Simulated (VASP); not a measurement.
# TiRh (Pm-3m) in VASP: single point with r2SCAN

Aim: the single point of TiRh with r2SCAN.

Program: VASP 6.6.1. These are calculated values, not measurements. Logs are shortened: lines on timing, memory, paths and dates and some standing lists are left out, and cuts for length are marked.

## Step 1: The cell of the first run

The structure is cubic, space group Pm-3m (No. 221). The conventional cell has a = 3.042 Å, b = 3.042 Å, c = 3.042 Å, α = 90.00°, β = 90.00°, γ = 90.00°. Ti (site symmetry m-3m) has 8 Rh at 2.63 Å and 6 Ti at 3.04 Å within 3.5 Å. Within 3.5 Å of Rh (site symmetry m-3m) lie 8 Ti at 2.63 Å and 6 Rh at 3.04 Å.

## Step 2: Single point, r2SCAN

POSCAR

```
TiRh
1.0
    3.0421477613      0.0000000000      0.0000000000
    0.0000000000      3.0421477613      0.0000000000
    0.0000000000      0.0000000000      3.0421477613
Ti Rh
1 1
Direct
    0.5000000000      0.5000000000      0.5000000000
    0.0000000000      0.0000000000      0.0000000000
```

INCAR.step1

```
  PREC = Accurate
  ENCUT = 680
  ISMEAR = -1
  SIGMA = 0.05
  LREAL = F
  LASPH = T
  NELM = 120
  NBANDS = 22
  GGA = PE
  ALGO = Normal
  EDIFF = 1E-5
  LWAVE = T
  LCHARG = F
  GGA_COMPAT = F
```

INCAR.step2

```
  PREC = Accurate
  ENCUT = 680
  EDIFF = 1E-6
  ISMEAR = -1
  SIGMA = 0.05
  LREAL = F
  LASPH = T
  NELM = 120
  ALGO = Normal
  ISIF = 2
  LWAVE = F
  LCHARG = T
  METAGGA = R2SCAN
  LMIXTAU = T
  LELF = T
  LVHAR = T
  NBANDS = 22
  ISTART = 1
  GGA_COMPAT = F
```

KPOINTS

```
Automatic mesh
0
Gamma
  7 7 7
```

Potentials or basis: VASP PAW PBE potentials, release 64 (Ti_sv, Rh_sv_GW).

Launch:

```bash
$ cat potpaw_PBE.64/Ti_sv/POTCAR potpaw_PBE.64/Rh_sv_GW/POTCAR > POTCAR
$ cp INCAR.step1 INCAR
$ mpirun -np 1 vasp_std > vasp.out
$ cp INCAR.step2 INCAR
$ mpirun -np 1 vasp_std > vasp.out
```

OUTCAR:

```text
PREC = Accurate
   ENCUT = 680
   EDIFF = 1E-6
   ISMEAR = -1
   LREAL = F
   LASPH = T
   NELM = 120
   ISIF = 2
   METAGGA = R2SCAN
   ISTART = 1

 ion  position               nearest neighbor table
   1  0.500  0.500  0.500-   2 2.63   2 2.63   2 2.63   2 2.63   2 2.63   2 2.63   2 2.63   2 2.63

   2  0.000  0.000  0.000-   1 2.63   1 2.63   1 2.63   1 2.63   1 2.63   1 2.63   1 2.63   1 2.63

  LATTYP: Found a simple cubic cell.
 ALAT       =     3.0421477613

  Lattice vectors:

 A1 = (   3.0421477613,   0.0000000000,   0.0000000000)
 A2 = (   0.0000000000,   3.0421477613,   0.0000000000)
 A3 = (   0.0000000000,   0.0000000000,   3.0421477613)

Analysis of symmetry for initial positions (statically):
=====================================================================
 Subroutine PRICEL returns:
 Original cell was already a primitive cell.

 Routine SETGRP: Setting up the symmetry group for a
 simple cubic supercell.

 Subroutine GETGRP returns: Found 48 space group operations
 (whereof 48 operations were pure point group operations)
 out of a pool of 48 trial point group operations.

The static configuration has the point symmetry O_h .

Analysis of symmetry for dynamics (positions and initial velocities):
=====================================================================
 Subroutine PRICEL returns:
 Original cell was already a primitive cell.

 Routine SETGRP: Setting up the symmetry group for a
 simple cubic supercell.

 Subroutine GETGRP returns: Found 48 space group operations
 (whereof 48 operations were pure point group operations)
 out of a pool of 48 trial point group operations.

The dynamic configuration has the point symmetry O_h .

 Subroutine INISYM returns: Found 48 space group operations
 (whereof 48 operations are pure point group operations),
 and found     1 'primitive' translations

----------------------------------------------------------------------------------------

                                     Primitive cell

  volume of cell :      28.1541

  direct lattice vectors                    reciprocal lattice vectors
     3.042147761  0.000000000  0.000000000     0.328715131  0.000000000  0.000000000
     0.000000000  3.042147761  0.000000000     0.000000000  0.328715131  0.000000000
     0.000000000  0.000000000  3.042147761     0.000000000  0.000000000  0.328715131

  length of vectors
     3.042147761  3.042147761  3.042147761     0.328715131  0.328715131  0.328715131

  position of ions in fractional coordinates (direct lattice)
     0.500000000  0.500000000  0.500000000
     0.000000000  0.000000000  0.000000000

  ion indices of the primitive-cell ions
   primitive index   ion index
                 1           1
                 2           2

----------------------------------------------------------------------------------------

 KPOINTS: Automatic mesh

Automatic generation of k-mesh.
 Grid dimensions read from file:
 generate k-points for:    7    7    7

 Generating k-lattice:

  Cartesian coordinates                     Fractional coordinates (reciprocal lattice)
     0.046959304  0.000000000  0.000000000     0.142857143  0.000000000  0.000000000
     0.000000000  0.046959304  0.000000000     0.000000000  0.142857143  0.000000000
     0.000000000  0.000000000  0.046959304     0.000000000  0.000000000  0.142857143

  Length of vectors
     0.046959304  0.046959304  0.046959304

  Shift w.r.t. Gamma in fractional coordinates (k-lattice)
     0.000000000  0.000000000  0.000000000

 Subroutine IBZKPT returns following result:
 ===========================================

 Found     20 irreducible k-points:

 Following reciprocal coordinates:
            Coordinates               Weight
  0.000000  0.000000  0.000000      1.000000
  0.142857  0.000000  0.000000      6.000000
  0.285714  0.000000  0.000000      6.000000
  0.428571  0.000000  0.000000      6.000000
  0.142857  0.142857  0.000000     12.000000
  0.285714  0.142857  0.000000     24.000000
[... 12 lines left out ...]
  0.428571  0.428571  0.285714     24.000000
  0.428571  0.428571  0.428571      8.000000
   k-points           NKPTS =     20   k-points in BZ     NKDIM =     20   number of bands    NBANDS=     22
   number of dos      NEDOS =    301   number of ions     NIONS =      2
   total plane-waves  NPLWV =  21952
   dimension x,y,z NGX =    28 NGY =   28 NGZ =   28
   dimension x,y,z NGXF=    56 NGYF=   56 NGZF=   56
   ions per type =               1   1
   NGX,Y,Z   is equivalent  to a cutoff of  15.30, 15.30, 15.30 a.u.
   NGXF,Y,Z  is equivalent  to a cutoff of  30.60, 30.60, 30.60 a.u.
 SYSTEM =  unknown system
   PREC   = accura    normal or accurate (medium, high low for compatibility)
   ISTART =      1    job   : 0-new  1-cont  2-samecut
   ICHARG =      0    charge: 1-file 2-atom 10-const
   ISPIN  =      1    spin polarized calculation?
   LNONCOLLINEAR =      F non collinear calculations
   LSORBIT =      F    spin-orbit coupling
   LASPH  =      T    aspherical Exc in radial PAW
   ENCUT  =  680.0 eV  49.98 Ry    7.07 a.u.   6.47  6.47  6.47*2*pi/ulx,y,z
   NELM   =    120;   NELMIN=  2; NELMDL=  0     # of ELM steps
   EDIFF  = 0.1E-05   stopping-criterion for ELM
   LREAL  =      F    real-space projection
   EDIFFG = 0.1E-04   stopping-criterion for IOM
   NSW    =      0    number of steps for IOM
   IBRION =     -1    ionic relax: 0-MD 1-quasi-New 2-CG
   NFREE  =      0    steps in history (QN), initial steepest desc. (CG)
   ISIF   =      2    stress and relaxation
   ISYM   =      2    0-nonsym 1-usesym 2-fastsym
   POTIM  = 0.5000    time-step for ionic-motion
   TEBEG  =    0.0;   TEEND  =   0.0 temperature during run
   PSTRESS=    0.0 pullay stress
   NELECT =      29.0000    total number of electrons
   NUPDOWN=      -1.0000    fix difference up-down
   EMIN   =  10.00;   EMAX   =-10.00  energy-range for DOS
   EFERMI =   0.00;   METHOD = LEGACY
   ISMEAR =    -1;   SIGMA  =   0.05  broadening in eV -4-tet -1-fermi 0-gaus
   EFERMI_NEDOS =   21; number of points for ismear=-14 and -15
   IALGO  =     38    algorithm
   IMIX   =      4    mixing-type and parameters
     AMIX     =   0.40;   BMIX     =  1.00
     AMIX_MAG =   1.60;   BMIX_MAG =  1.00
  volume/ion in A,a.u.               =      14.08        95.00
  Fermi-wavevector in a.u.,A,eV,Ry     =   1.653334  3.124348 37.191694  2.733512
  Thomas-Fermi vector in A             =   2.741790
   LORBIT       =      0    0 simple, 1 ext, 2 COOP (PROOUT), +10 PAW based schemes
   METAGGA = R2SCAN    functional components
   LHFCALC =     F    Hartree Fock is set to
   AEXX    =    0.0000 exact exchange contribution
   IVDW    =     0    specifies the selected vdW correction
   LEPSILON=     F    determine dielectric tensor
   LRPA    =     F    only Hartree local field effects (RPA)
 non-spin polarized calculation
  energy-cutoff  :      680.00
  volume of cell :       28.15
 maximum number of plane-waves:      1145
 NGX is ok and might be reduce to    28
   NGX = 13   NGY = 13   NGZ = 13

 number of electron      28.9999997 magnetization

 Free energy of the ion-electron system (eV)
  ---------------------------------------------------
  ext. energy  EPLUGINS =         0.00000000
  ---------------------------------------------------
  free energy    TOTEN  =       -37.73071941 eV

  energy without entropy =      -37.69992405  energy(sigma->0) =      -37.71532173

 E-fermi :  11.3445     XC(G=0): -14.3638

 val. band max:       11.3227476771   @ k =   0.2857   0.1429   0.0000
 cond. band min:      11.3601142096   @ k =   0.4286   0.2857   0.2857
 fundamental gap:      0.0373665325
 Fermi energy:        11.3445437816

 k-point     1 :       0.0000    0.0000    0.0000
  band No.  band energies     occupation
      1     -70.2005      2.00000
      2     -48.6185      2.00000
      3     -37.2549      2.00000
      4     -37.2549      2.00000
      5     -37.2549      2.00000
      6     -23.7001      2.00000
[... 14 lines left out ...]
     21      20.6544      0.00000
     22      20.6544      0.00000

 k-point     2 :       0.1429    0.0000    0.0000
  band No.  band energies     occupation
      1     -70.1988      2.00000
      2     -48.6148      2.00000
      3     -37.2757      2.00000
      4     -37.2522      2.00000
      5     -37.2522      2.00000
      6     -23.7531      2.00000
[... 14 lines left out ...]
     21      21.8019      0.00000
     22      21.8019      0.00000

 k-point     3 :       0.2857    0.0000    0.0000
  band No.  band energies     occupation
      1     -70.1950      2.00000
      2     -48.6067      2.00000
      3     -37.3222      2.00000
      4     -37.2460      2.00000
      5     -37.2460      2.00000
      6     -23.8707      2.00000
[... 14 lines left out ...]
     21      24.3871      0.00000
     22      24.3871      0.00000

 k-point     4 :       0.4286    0.0000    0.0000
  band No.  band energies     occupation
      1     -70.1920      2.00000
      2     -48.6001      2.00000
      3     -37.3591      2.00000
      4     -37.2411      2.00000
      5     -37.2411      2.00000
      6     -23.9637      2.00000
[... 14 lines left out ...]
     21      27.3781      0.00000
     22      27.3781      0.00000

 k-point     5 :       0.1429    0.1429    0.0000
  band No.  band energies     occupation
      1     -70.1971      2.00000
      2     -48.6108      2.00000
      3     -37.2770      2.00000
      4     -37.2705      2.00000
      5     -37.2496      2.00000
      6     -23.7589      2.00000
[... 317 lines left out ...]
 k-point    18 :       0.4286    0.2857    0.2857
  band No.  band energies     occupation
      1     -70.1815      2.00000
      2     -48.5657      2.00000
      3     -37.3571      2.00000
      4     -37.3133      2.00000
      5     -37.3092      2.00000
      6     -23.9135      2.00000
[... 14 lines left out ...]
     21      22.0265      0.00000
     22      22.0771      0.00000

 k-point    19 :       0.4286    0.4286    0.2857
  band No.  band energies     occupation
      1     -70.1786      2.00000
      2     -48.5565      2.00000
      3     -37.3538      2.00000
      4     -37.3537      2.00000
      5     -37.3057      2.00000
      6     -23.9072      2.00000
[... 14 lines left out ...]
     21      20.5009      0.00000
     22      22.1185      0.00000

 k-point    20 :       0.4286    0.4286    0.4286
  band No.  band energies     occupation
      1     -70.1757      2.00000
      2     -48.5477      2.00000
      3     -37.3481      2.00000
      4     -37.3469      2.00000
      5     -37.3469      2.00000
      6     -23.9099      2.00000
[... 14 lines left out ...]
     21      20.4140      0.00000
     22      20.8813      0.00000

------------------------ aborting loop because EDIFF is reached ----------------------------------------

  FORCE on cell =-STRESS in cart. coord.  units (eV):
  Direction    XX          YY          ZZ          XY          YZ          ZX
  --------------------------------------------------------------------------------------
  -------------------------------------------------------------------------------------
  Total        1.8756806      1.8756806      1.8756806     -0.0000000      0.0000000     -0.0000000
  in kB      106.7403334    106.7403334    106.7403334     -0.0000000      0.0000000     -0.0000000
  external PRESSURE =     106.7403334 kB  Pullay stress =       0.0000000 kB

 VOLUME and BASIS-vectors are now :
 -----------------------------------------------------------------------------
  energy-cutoff  :      680.00
  volume of cell :       28.15
      direct lattice vectors                 reciprocal lattice vectors
     3.042147761  0.000000000  0.000000000     0.328715131  0.000000000  0.000000000
     0.000000000  3.042147761  0.000000000     0.000000000  0.328715131  0.000000000
     0.000000000  0.000000000  3.042147761     0.000000000  0.000000000  0.328715131

 POSITION                                       TOTAL-FORCE (eV/Angst)
 -----------------------------------------------------------------------------------
      1.52107      1.52107      1.52107         0.000000      0.000000      0.000000
      0.00000      0.00000      0.00000         0.000000      0.000000      0.000000
 -----------------------------------------------------------------------------------
    total drift:                               -0.000000      0.000000      0.000000

  FREE ENERGIE OF THE ION-ELECTRON SYSTEM (eV)
  ---------------------------------------------------
  free  energy   TOTEN  =       -37.7307194147 eV

  energy  without entropy=      -37.6999240505  energy(sigma->0) =      -37.71532173
```

It took 2.4 min on 1 thread of Intel Xeon Platinum 8259CL at 2.50GHz (Skylake/Cascade Lake), shared host; peak memory 0.19 GiB.

What came out:

```
Free energy            : -37.7307 eV
Pressure               : 10.7 GPa
Band gap on the k mesh : zero (an odd number of electrons rules out a gap without spin polarisation)
```

Caveat: the cell stands under pressure; the PAW data sets were made with another functional, which shifts forces and pressure a little.

The gap in the log of VASP goes by the Fermi energy; the results here count the filled bands.